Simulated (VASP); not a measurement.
# RbSrCO3F: molecular dynamics, part 4 of 4

What do the atoms of RbSrCO3F do when heated? The start is a cell from a database of measured crystal structures.

VASP 6.6.1; LDA; plane waves and PAW (Sr_sv, Rb_pv, F, O, C).

So far. Step 2 (Relax the host): The run ended after 9 ionic steps, 0.069 eV below its first step, once forces and stress met EDIFFG = -0.02. Step 3 (Relax the host again, on a new basis): The start already met the threshold, so nothing moved.

### 4. Molecular dynamics (continued)

Rows from the run:

```csv
time (fs),T (K),potential (meV/atom),conserved (meV/atom)
1.0,700,0.0,0.00
24.0,455,33.3,0.03
48.0,410,50.8,-0.04
71.0,508,62.4,-0.08
94.0,760,76.2,-0.24
117.0,974,110.0,-0.49
141.0,1118,146.8,-0.81
164.0,1032,189.8,-0.82
187.0,1167,181.9,-0.91
210.0,966,178.6,-0.96
234.0,1025,113.4,-1.13
257.0,672,90.6,-1.19
280.0,425,80.2,-1.27
303.0,434,55.6,-1.34
327.0,414,43.5,-1.42
350.0,477,32.8,-1.47
```

Mean square displacement at the end: Sr 0.010 Å², Rb 0.022 Å², F 0.13 Å², O 0.044 Å², C 0.027 Å².

Positions (Å) and forces (eV/Å) at 350.0 fs:

```xyz
28
Lattice="-7.797 4.502 4.700 7.797 -4.502 4.700 2.599 4.502 -4.700" Properties=species:S:1:pos:R:3:forces:R:3 pbc="T T T"
Sr    0.071    3.051    2.328   -0.520   -0.645    0.368
Sr    7.831   -1.596    2.327   -0.039    0.424    0.592
Sr    2.641   -1.441    2.355   -0.482    0.025    0.688
Sr    2.683   -1.460    6.958   -0.434   -0.374    0.281
Rb    2.509    4.370    4.758    0.364    0.073   -0.038
Rb   -0.093    0.066    4.770    0.176   -0.481   -0.375
Rb   -2.590    4.652    0.004   -0.037   -0.246   -0.096
Rb   -2.604    4.370    4.672   -0.009   -0.146    0.061
F    -0.022    3.006    0.031   -0.019    0.069   -0.383
F    -0.041    2.630    4.740   -0.079    0.574   -0.353
F    -2.682    7.348    0.105    0.177    0.140   -1.056
F     2.464   -0.926    4.694    0.172   -0.196    0.092
O     1.488    0.863    2.398   -0.292    0.031   -0.027
O     1.544    0.809    7.349   -1.154   -0.210   -0.046
O    -1.177    5.376    2.472   -1.296   -1.899   -0.336
O     6.766    0.914    1.904   -0.633   -0.172    0.098
O     3.686    0.896    2.159    0.642    0.802    0.092
O    -4.045    5.299    2.477    0.733   -0.690    0.069
O     1.064    5.342    2.449    0.304   -0.349   -0.270
O     1.134    5.304   -2.431    0.301    1.064    0.111
O     2.489    2.857    2.349    1.387   -1.377    0.000
O     2.692    2.710   -2.418   -0.959    0.012    0.157
O     5.104   -1.749    2.567    0.999    0.103   -0.452
O    -2.556    2.806    2.200    0.825    1.200    0.243
C     2.581    1.537    2.313   -1.006    0.644   -0.214
C    -5.159    5.928    2.473    0.994    1.342   -0.167
C    -0.064    5.950    2.467    0.697    2.643    0.923
C    -2.515    1.546    2.116   -0.808   -2.375    0.030
```

This step gave:

```
electronic cycles                          : 1517
electrons                                  : 184
mean temperature over the second half      : 704.3 K
mean potential energy over the second half : -7.036 eV/atom
drift of conserved energy                  : -3.134 meV/atom/ps
```

The pair distribution g(r) has structure finer than the step of the table below, so its rows give means over 0.25 Å, whole bins alone (the curve runs from 0.0429 to 5.96 Å). Peaks (Å: height): O-O 2.271: 6.66, 2.957: 1.24, 5.186: 2.10; O-Sr 2.529: 6.77, 4.243: 1.61, 5.443: 2.04; O-Rb 2.786: 5.48, 4.500: 2.94; Sr-Sr 4.671: 3.21, 5.100: 5.16; Sr-Rb 3.643: 7.14, 3.900: 6.28.

Second half of the stage. Pair distribution g(r) against r; means over each step:

```
r (Å)    O-O     O-Sr     O-Rb  Sr-Sr   Sr-Rb  Rb-Rb
 1.75      0        0        0      0       0      0
 2.00  0.397  0.00510        0      0       0      0
 2.25   4.11    0.656  0.00436      0       0      0
 2.50  0.168     4.89    0.431      0       0      0
 2.75  0.595     3.80     3.84      0       0      0
 3.00   1.14    0.724     2.52      0       0      0
 3.25  0.598   0.0791    0.998      0   0.352      0
 3.50  0.208        0    0.545      0    3.08      0
 3.75  0.148   0.0194    0.231      0    5.86      0
 4.00  0.192    0.294    0.805      0    3.81      0
 4.25  0.656     1.28     1.31  0.186    1.04  0.208
 4.50   1.44    0.843     2.51  0.803   0.275   1.47
 4.75   1.05    0.985     1.57   2.19  0.0560   2.32
 5.00   1.61     1.26    0.351   2.50       0   2.83
 5.25   1.94     1.38    0.224   4.21       0   1.76
 5.50   1.23     1.50    0.449  0.944  0.0440   1.55
 5.75  0.751    0.645     1.11  0.111   0.154  0.600
```

Beyond half the shortest lattice vector, 3.5 Å, g(r) counts periodic images.

From every step, with the plain mean of all displacements taken off; figures from the saved frames alone differ a little. The mean square displacement by time:

```
time (fs)  Sr (Å²)  Rb (Å²)   F (Å²)  O (Å²)   C (Å²)
       10  0.00187  0.00327  0.00697  0.0085  0.00283
       20  0.00603   0.0124   0.0199  0.0252  0.00383
       30   0.0103    0.027   0.0293  0.0436    0.016
       40   0.0135   0.0454   0.0427  0.0593   0.0119
       50   0.0157   0.0674   0.0704  0.0643   0.0159
       60   0.0166     0.09    0.106  0.0644   0.0104
       70   0.0159    0.114    0.140  0.0614   0.0149
       80   0.0144    0.138    0.169  0.0670   0.0176
       90   0.0138    0.162    0.192  0.0751   0.0310
      100   0.0155    0.186    0.213  0.0937   0.0292
      110   0.0206    0.207    0.246   0.122   0.0454
      120   0.0271    0.227    0.295   0.150   0.0575
      130   0.0329    0.240    0.353   0.188    0.105
      140   0.0365    0.252    0.400   0.248   0.0747
      150   0.0405    0.263    0.422   0.307   0.0641
      160   0.0463    0.273    0.411   0.342   0.0742
      170   0.0533    0.282    0.378   0.364   0.0886
      180   0.0619    0.288    0.329   0.368   0.0787
      190   0.0690    0.289    0.294   0.350   0.0532
      200   0.0739    0.287    0.292   0.317   0.0603
      210   0.0751    0.278    0.301   0.262   0.0835
      220   0.0737    0.264    0.291   0.211   0.0858
      230   0.0710    0.246    0.262   0.177   0.0789
      240   0.0689    0.228    0.239   0.145   0.0748
      250   0.0671    0.208    0.238   0.122   0.0904
      260   0.0638    0.185    0.255   0.110   0.0805
      270   0.0585    0.160    0.279   0.108   0.0645
      280   0.0512    0.133    0.295  0.0988   0.0642
      290   0.0435    0.107    0.294  0.0904    0.063
      300   0.0359   0.0820    0.278  0.0830    0.064
      310   0.0288   0.0605    0.256  0.0783   0.0472
      320   0.0225   0.0437    0.234  0.0714   0.0444
      330   0.0175   0.0318    0.207  0.0606   0.0425
      340   0.0136   0.0245    0.171  0.0519   0.0325
```

### 5. Summary of results

```json
{
  "stage 1 (nose, 700 to 700 K)": "mean temperature over the second half 704 K"
}
```

**Reading.** Over the second half of the last stage the temperature averages 704 K, against a target of 700 K at its end. The stage lasts 349 fs, and over its second half the mean square displacements average 0.052 Å² for Sr, 0.17 Å² for Rb, 0.26 Å² for F, 0.16 Å² for O and 0.064 Å² for C. The run is short and the cell small, so averages carry sampling noise and a crystal can overheat past its melting point. The potential energy still drifts in the second half, so the structure has not settled and the averages are not those of equilibrium. Pair distances beyond half the cell's width count periodic images.

Wall times of the underlying runs (VASP, LDA, RbSrCO3F), all on 4 MPI ranks of AMD EPYC 7R43 (Zen 3), shared host:

| run | atoms | k-mesh | cutoff | runs | wall time |
| --- | --- | --- | --- | --- | --- |
| cell relaxation | 7 | 4×4×4 | 520 eV | 2 | 18 to 91 s each |
| dynamics of 350 steps | 28 | 1×1×1 | 340 eV | 1 | 14 min |

[Lines on the potential files, build, host, timing and source positions are cut from VASP's logs without a mark.]

[Logs are printed without paths, hosts, clocks, repeated set-up lines and the standing remarks that a program may print on its own settings, such as how far it seeks lower states.]

[Hosts, paths, dates, database ids (printed as entryN), source tags and the programs' standing remarks are cut or masked in the printed files.]

[Runs that stopped without an error message from VASP are left out.]
